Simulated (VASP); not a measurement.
# ScIr (Pm-3m) in VASP: notebook

The runs below take ScIr through single point, with r2SCAN.

All numbers are computed with VASP 6.6.1; they aren't measurements. Logs are shortened: lines on timing, memory, paths and dates and some standing lists are left out, and cuts for length are marked.

**1. The cell of the first run**

The structure is cubic, space group Pm-3m (No. 221). The conventional cell has a = 3.277 Å, b = 3.277 Å, c = 3.277 Å, α = 90.00°, β = 90.00°, γ = 90.00°. Within 3.7 Å of Sc (site symmetry m-3m) lie 8 Ir at 2.84 Å and 6 Sc at 3.28 Å. Ir (site symmetry m-3m) has 8 Sc at 2.84 Å and 6 Ir at 3.28 Å within 3.7 Å.

**2. Single point, r2SCAN**

Input file POSCAR:

```
ScIr
1.0
    3.2766171300      0.0000000000      0.0000000000
    0.0000000000      3.2766171300      0.0000000000
    0.0000000000      0.0000000000      3.2766171300
Sc Ir
1 1
Direct
    0.5000000000      0.5000000000      0.5000000000
    0.0000000000      0.0000000000      0.0000000000
```

Input file INCAR.step1:

```
ALGO     = Normal         # electronic algorithm
EDIFF    = 1E-5           # SCF threshold, eV
ENCUT    = 620            # plane-wave cutoff, eV
GGA      = PE             # functional
GGA_COMPAT= False        
ISMEAR   = -1             # smearing method
LASPH    = True           # aspherical terms in the spheres
LCHARG   = False          # write CHGCAR
LREAL    = False          # projectors in reciprocal space
LWAVE    = True           # write WAVECAR
NBANDS   = 21             # bands
NELM     = 120            # most SCF steps
PREC     = Accurate       # precision mode
SIGMA    = 0.1            # smearing width, eV
```

Input file INCAR.step2:

```
ALGO     = Normal         # electronic algorithm
EDIFF    = 1E-6           # SCF threshold, eV
ENCUT    = 620            # plane-wave cutoff, eV
GGA_COMPAT= False        
ISIF     = 2              # what is computed and relaxed
ISMEAR   = -1             # smearing method
ISTART   = 1            
LASPH    = True           # aspherical terms in the spheres
LCHARG   = False          # write CHGCAR
LMIXTAU  = True         
LREAL    = False          # projectors in reciprocal space
LWAVE    = False          # write WAVECAR
METAGGA  = R2SCAN         # meta-GGA
NBANDS   = 21             # bands
NELM     = 120            # most SCF steps
PREC     = Accurate       # precision mode
SIGMA    = 0.1            # smearing width, eV
```

Input file KPOINTS:

```
k-points
0
Gamma
  10 10 10
```

Potentials or basis: VASP PAW PBE potentials, release 64 (Sc_sv, Ir_sv_GW).

Run with:

```
$ cat potpaw_PBE.64/Sc_sv/POTCAR potpaw_PBE.64/Ir_sv_GW/POTCAR > POTCAR
$ cp INCAR.step1 INCAR
$ mpirun -np 1 vasp_std > vasp.out
$ cp INCAR.step2 INCAR
$ mpirun -np 1 vasp_std > vasp.out
```

OUTCAR:

```text
EDIFF = 1E-6
   ENCUT = 620
   ISIF = 2
   ISMEAR = -1
   ISTART = 1
   LASPH = True
   LREAL = False
   METAGGA = R2SCAN
   NELM = 120
   PREC = Accurate

 ion  position               nearest neighbor table
   1  0.500  0.500  0.500-   2 2.84   2 2.84   2 2.84   2 2.84   2 2.84   2 2.84   2 2.84   2 2.84

   2  0.000  0.000  0.000-   1 2.84   1 2.84   1 2.84   1 2.84   1 2.84   1 2.84   1 2.84   1 2.84

  LATTYP: Found a simple cubic cell.
 ALAT       =     3.2766171300

  Lattice vectors:

 A1 = (   3.2766171300,   0.0000000000,   0.0000000000)
 A2 = (   0.0000000000,   3.2766171300,   0.0000000000)
 A3 = (   0.0000000000,   0.0000000000,   3.2766171300)

Analysis of symmetry for initial positions (statically):
=====================================================================
 Subroutine PRICEL returns:
 Original cell was already a primitive cell.

 Routine SETGRP: Setting up the symmetry group for a
 simple cubic supercell.

 Subroutine GETGRP returns: Found 48 space group operations
 (whereof 48 operations were pure point group operations)
 out of a pool of 48 trial point group operations.

The static configuration has the point symmetry O_h .

Analysis of symmetry for dynamics (positions and initial velocities):
=====================================================================
 Subroutine PRICEL returns:
 Original cell was already a primitive cell.

 Routine SETGRP: Setting up the symmetry group for a
 simple cubic supercell.

 Subroutine GETGRP returns: Found 48 space group operations
 (whereof 48 operations were pure point group operations)
 out of a pool of 48 trial point group operations.

The dynamic configuration has the point symmetry O_h .

 Subroutine INISYM returns: Found 48 space group operations
 (whereof 48 operations are pure point group operations),
 and found     1 'primitive' translations

----------------------------------------------------------------------------------------

                                     Primitive cell

  volume of cell :      35.1785

  direct lattice vectors                    reciprocal lattice vectors
     3.276617130  0.000000000  0.000000000     0.305192813  0.000000000  0.000000000
     0.000000000  3.276617130  0.000000000     0.000000000  0.305192813  0.000000000
[... 68 lines left out ...]
   number of dos      NEDOS =    301   number of ions     NIONS =      2
   total plane-waves  NPLWV =  21952
   dimension x,y,z NGX =    28 NGY =   28 NGZ =   28
   dimension x,y,z NGXF=    56 NGYF=   56 NGZF=   56
   ions per type =               1   1
   NGX,Y,Z   is equivalent  to a cutoff of  14.21, 14.21, 14.21 a.u.
   NGXF,Y,Z  is equivalent  to a cutoff of  28.41, 28.41, 28.41 a.u.
 SYSTEM =  unknown system
   PREC   = accura    normal or accurate (medium, high low for compatibility)
   ISTART =      1    job   : 0-new  1-cont  2-samecut
   ICHARG =      0    charge: 1-file 2-atom 10-const
   ISPIN  =      1    spin polarized calculation?
   LNONCOLLINEAR =      F non collinear calculations
   LSORBIT =      F    spin-orbit coupling
   LASPH  =      T    aspherical Exc in radial PAW
   ENCUT  =  620.0 eV  45.57 Ry    6.75 a.u.   6.65  6.65  6.65*2*pi/ulx,y,z
   NELM   =    120;   NELMIN=  2; NELMDL=  0     # of ELM steps
   EDIFF  = 0.1E-05   stopping-criterion for ELM
   LREAL  =      F    real-space projection
[... 7 lines left out ...]
   TEBEG  =    0.0;   TEEND  =   0.0 temperature during run
   PSTRESS=    0.0 pullay stress
   NELECT =      28.0000    total number of electrons
   NUPDOWN=      -1.0000    fix difference up-down
   EMIN   =  10.00;   EMAX   =-10.00  energy-range for DOS
   EFERMI =   0.00;   METHOD = LEGACY
   ISMEAR =    -1;   SIGMA  =   0.10  broadening in eV -4-tet -1-fermi 0-gaus
   EFERMI_NEDOS =   21; number of points for ismear=-14 and -15
   IALGO  =     38    algorithm
   IMIX   =      4    mixing-type and parameters
     AMIX     =   0.40;   BMIX     =  1.00
     AMIX_MAG =   1.60;   BMIX_MAG =  1.00
  volume/ion in A,a.u.               =      17.59       118.70
  Fermi-wavevector in a.u.,A,eV,Ry     =   1.517173  2.867042 31.318085  2.301814
  Thomas-Fermi vector in A             =   2.626464
   LORBIT       =      0    0 simple, 1 ext, 2 COOP (PROOUT), +10 PAW based schemes
   METAGGA = R2SCAN    functional components
   LHFCALC =     F    Hartree Fock is set to
   AEXX    =    0.0000 exact exchange contribution
   IVDW    =     0    specifies the selected vdW correction
   LEPSILON=     F    determine dielectric tensor
   LRPA    =     F    only Hartree local field effects (RPA)
 non-spin polarized calculation
  energy-cutoff  :      620.00
  volume of cell :       35.18
 maximum number of plane-waves:      1261
 NGX is ok and might be reduce to    28
   NGX = 13   NGY = 13   NGZ = 13

 number of electron      28.0000001 magnetization

 Free energy of the ion-electron system (eV)
  ---------------------------------------------------
  ext. energy  EPLUGINS =         0.00000000
  ---------------------------------------------------
  free energy    TOTEN  =       -66.44141397 eV

  energy without entropy =      -66.41288425  energy(sigma->0) =      -66.42714911

 E-fermi :   7.5777     XC(G=0): -13.2129

 val. band max:        7.5417908608   @ k =   0.5000   0.5000   0.2000
 cond. band min:       7.6539405901   @ k =   0.5000   0.4000   0.4000
 fundamental gap:      0.1121497292
 Fermi energy:         7.5777019613

 k-point     1 :       0.0000    0.0000    0.0000
  band No.  band energies     occupation
      1     -86.4691      2.00000
      2     -43.8783      2.00000
      3     -42.6793      2.00000
      4     -42.6793      2.00000
      5     -42.6793      2.00000
      6     -21.4407      2.00000
[... 565 lines left out ...]
     20      13.1895      0.00000
     21      18.3293      0.00000

 [... further k-points ...]
[... 5 lines left out ...]
  --------------------------------------------------------------------------------------
  -------------------------------------------------------------------------------------
  Total       -1.9760420     -1.9760420     -1.9760420     -0.0000000      0.0000000     -0.0000000
  in kB      -89.9973366    -89.9973366    -89.9973366     -0.0000000      0.0000000     -0.0000000
  external PRESSURE =     -89.9973366 kB  Pullay stress =       0.0000000 kB

 VOLUME and BASIS-vectors are now :
 -----------------------------------------------------------------------------
  energy-cutoff  :      620.00
  volume of cell :       35.18
      direct lattice vectors                 reciprocal lattice vectors
     3.276617130  0.000000000  0.000000000     0.305192813  0.000000000  0.000000000
     0.000000000  3.276617130  0.000000000     0.000000000  0.305192813  0.000000000
     0.000000000  0.000000000  3.276617130     0.000000000  0.000000000  0.305192813

 POSITION                                       TOTAL-FORCE (eV/Angst)
 -----------------------------------------------------------------------------------
      1.63831      1.63831      1.63831         0.000000      0.000000      0.000000
      0.00000      0.00000      0.00000         0.000000      0.000000      0.000000
 -----------------------------------------------------------------------------------
    total drift:                               -0.000000      0.000000      0.000000

  FREE ENERGIE OF THE ION-ELECTRON SYSTEM (eV)
  ---------------------------------------------------
  free  energy   TOTEN  =       -66.4414139665 eV

  energy  without entropy=      -66.4128842534  energy(sigma->0) =      -66.42714911
```

Wall time 2.9 min (1 thread of Intel Xeon Platinum 8259CL at 2.50GHz (Skylake/Cascade Lake), shared host); peak memory 0.22 GiB.

Results:

| Quantity | Value |
| --- | --- |
| Free energy | -66.4414 eV |
| Pressure | -9.0 GPa |
| Band gap on the k mesh | zero (bands 14 and 15 overlap by 0.55 eV) |

Levels at points of the mesh, in eV from the Fermi level:
```csv
k point,band 11,band 12,band 13,band 14,band 15,band 16,band 17,band 18
"(0.00, 0.00, 0.00)",-4.65,-1.83,-1.83,-1.83,2.46,2.46,4.32,4.32
"(0.50, 0.00, 0.00)",-2.96,-2.31,-2.31,-1.32,0.41,0.53,1.83,1.83
"(0.50, 0.50, 0.00)",-3.11,-3.11,-0.19,0.38,0.69,0.69,2.92,4.39
"(0.50, 0.50, 0.50)",-3.67,-0.95,-0.95,-0.95,-0.12,-0.12,4.28,4.47
```

Caveat: the cell stands under tension; the PAW data sets were made with another functional, which shifts forces and pressure a little; spin-orbit coupling is left out, which moves the levels of the heavy elements.

**3. Single point, r2SCAN**

This run uses another cell than the first one, of 15.60 Å³/atom.

Input file POSCAR:

```
ScIr
1.0
    3.1479877000      0.0000000000      0.0000000000
    0.0000000000      3.1479877000      0.0000000000
    0.0000000000      0.0000000000      3.1479877000
Sc Ir
1 1
Direct
    0.5000000000      0.5000000000      0.5000000000
    0.0000000000      0.0000000000      0.0000000000
```

Input file INCAR.step1:

```
PREC     = Accurate       # precision mode
ENCUT    = 620            # plane-wave cutoff, eV
ISMEAR   = -1             # smearing method
SIGMA    = 0.1            # smearing width, eV
LREAL    = F              # projectors in reciprocal space
LASPH    = T              # aspherical terms in the spheres
NELM     = 120            # most SCF steps
NBANDS   = 21             # bands
GGA      = PE             # functional
ALGO     = Normal         # electronic algorithm
EDIFF    = 1E-5           # SCF threshold, eV
LWAVE    = T              # write WAVECAR
LCHARG   = F              # write CHGCAR
GGA_COMPAT= F
```

Input file INCAR.step2:

```
PREC     = Accurate       # precision mode
ENCUT    = 620            # plane-wave cutoff, eV
EDIFF    = 1E-6           # SCF threshold, eV
ISMEAR   = -1             # smearing method
SIGMA    = 0.1            # smearing width, eV
LREAL    = F              # projectors in reciprocal space
LASPH    = T              # aspherical terms in the spheres
NELM     = 120            # most SCF steps
ALGO     = Normal         # electronic algorithm
ISIF     = 2              # what is computed and relaxed
LWAVE    = F              # write WAVECAR
LCHARG   = F              # write CHGCAR
METAGGA  = R2SCAN         # meta-GGA
LMIXTAU  = T            
NBANDS   = 21             # bands
ISTART   = 1            
GGA_COMPAT= F
```

Input file KPOINTS:

```
Automatic mesh
0
Gamma
  10 10 10
```

Potentials or basis: VASP PAW PBE potentials, release 64 (Sc_sv, Ir_sv_GW).

Run with:

```
$ cat potpaw_PBE.64/Sc_sv/POTCAR potpaw_PBE.64/Ir_sv_GW/POTCAR > POTCAR
$ cp INCAR.step1 INCAR
$ mpirun -np 1 vasp_std > vasp.out
$ cp INCAR.step2 INCAR
$ mpirun -np 1 vasp_std > vasp.out
```

OUTCAR:

```text
PREC = Accurate
   ENCUT = 620
   EDIFF = 1E-6
   ISMEAR = -1
   LREAL = F
   LASPH = T
   NELM = 120
   ISIF = 2
   METAGGA = R2SCAN
   ISTART = 1

 ion  position               nearest neighbor table
   1  0.500  0.500  0.500-   2 2.73   2 2.73   2 2.73   2 2.73   2 2.73   2 2.73   2 2.73   2 2.73

   2  0.000  0.000  0.000-   1 2.73   1 2.73   1 2.73   1 2.73   1 2.73   1 2.73   1 2.73   1 2.73

  LATTYP: Found a simple cubic cell.
 ALAT       =     3.1479877000

  Lattice vectors:

 A1 = (   3.1479877000,   0.0000000000,   0.0000000000)
[... 189 lines left out ...]
      4     -41.4896      2.00000
      5     -41.4896      2.00000
      6     -19.6656      2.00000
[... 565 lines left out ...]
     20      15.4285      0.00000
     21      21.1062      0.00000

 [... further k-points ...]
[... 5 lines left out ...]
  --------------------------------------------------------------------------------------
  -------------------------------------------------------------------------------------
  Total        2.5611730      2.5611730      2.5611730      0.0000000      0.0000000     -0.0000000
  in kB      131.5377504    131.5377504    131.5377504      0.0000000      0.0000000     -0.0000000
  external PRESSURE =     131.5377504 kB  Pullay stress =       0.0000000 kB

 VOLUME and BASIS-vectors are now :
 -----------------------------------------------------------------------------
  energy-cutoff  :      620.00
  volume of cell :       31.20
      direct lattice vectors                 reciprocal lattice vectors
     3.147987700  0.000000000  0.000000000     0.317663249  0.000000000  0.000000000
     0.000000000  3.147987700  0.000000000     0.000000000  0.317663249  0.000000000
     0.000000000  0.000000000  3.147987700     0.000000000  0.000000000  0.317663249

 POSITION                                       TOTAL-FORCE (eV/Angst)
 -----------------------------------------------------------------------------------
      1.57399      1.57399      1.57399         0.000000      0.000000      0.000000
      0.00000      0.00000      0.00000         0.000000      0.000000      0.000000
 -----------------------------------------------------------------------------------
    total drift:                                0.000000      0.000000      0.000000

  FREE ENERGIE OF THE ION-ELECTRON SYSTEM (eV)
  ---------------------------------------------------
  free  energy   TOTEN  =       -66.4105451475 eV

  energy  without entropy=      -66.3872495297  energy(sigma->0) =      -66.39889734
```

OUTCAR.step1:

```text
PREC = Accurate
   ENCUT = 620
   ISMEAR = -1
   LREAL = F
   LASPH = T
   NELM = 120
[... 796 lines left out ...]
 -----------------------------------------------------------------------------------
      1.57399      1.57399      1.57399         0.000000      0.000000      0.000000
      0.00000      0.00000      0.00000         0.000000      0.000000      0.000000
 -----------------------------------------------------------------------------------
    total drift:                                0.000000      0.000000      0.000000

  FREE ENERGIE OF THE ION-ELECTRON SYSTEM (eV)
  ---------------------------------------------------
  free  energy   TOTEN  =       -17.5650515156 eV

  energy  without entropy=      -17.5389630411  energy(sigma->0) =      -17.55200728
```

OSZICAR.step1:

```text
N       E                     dE             d eps       ncg     rms          rms(c)
DAV:   1     0.437696934939E+03    0.43770E+03   -0.17349E+04  2432   0.179E+03
DAV:   2     0.149797408635E+02   -0.42272E+03   -0.40971E+03  2565   0.555E+02
DAV:   3    -0.184009514274E+02   -0.33381E+02   -0.30571E+02  3601   0.161E+02
DAV:   4    -0.193594526608E+02   -0.95850E+00   -0.95402E+00  3037   0.258E+01
DAV:   5    -0.193733722858E+02   -0.13920E-01   -0.13917E-01  3116   0.276E+00    0.751E+01
DAV:   6    -0.180860550832E+02    0.12873E+01   -0.11059E+01  3061   0.185E+01    0.432E+01
DAV:   7    -0.185250466716E+02   -0.43899E+00   -0.99590E+00  3123   0.266E+01    0.176E+01
DAV:   8    -0.175926170920E+02    0.93243E+00   -0.56988E+00  3206   0.185E+01    0.428E+00
DAV:   9    -0.175652271445E+02    0.27390E-01   -0.21822E-01  3439   0.375E+00    0.104E+00
DAV:  10    -0.175653254448E+02   -0.98300E-04   -0.52970E-03  2759   0.578E-01    0.386E-01
DAV:  11    -0.175652126035E+02    0.11284E-03   -0.34248E-03  3161   0.700E-01    0.139E-01
DAV:  12    -0.175650553353E+02    0.15727E-03   -0.42309E-04  3147   0.240E-01    0.264E-02
DAV:  13    -0.175650515156E+02    0.38197E-05   -0.70397E-06  1709   0.334E-02
   1 F= -.17565052E+02 E0= -.17552007E+02  d E =-.260885E-01
```

Wall time 8 min (1 thread of AMD EPYC 7R43 (Zen 3), shared host); peak memory 0.17 GiB.

Results:

```
Free energy            : -66.4105 eV
Pressure               : 13.2 GPa
Band gap on the k mesh : zero (bands 14 and 15 overlap by 0.65 eV)
```

Levels at points of the mesh, in eV from the Fermi level:
```csv
k point,band 12,band 13,band 14,band 15,band 16,band 17
"(0.00, 0.00, 0.00)",-2.21,-2.21,-2.21,2.59,2.59,4.79
"(0.50, 0.00, 0.00)",-2.72,-2.72,-1.58,0.17,0.55,1.79
"(0.50, 0.50, 0.00)",-3.75,-0.26,0.43,0.83,0.83,3.14
"(0.50, 0.50, 0.50)",-1.32,-1.32,-1.32,-0.16,-0.16,4.92
```

Caveat: the cell stands under pressure; the PAW data sets were made with another functional, which shifts forces and pressure a little; spin-orbit coupling is left out, which moves the levels of the heavy elements.

The gap in the log of VASP goes by the Fermi energy; the results here count the filled bands.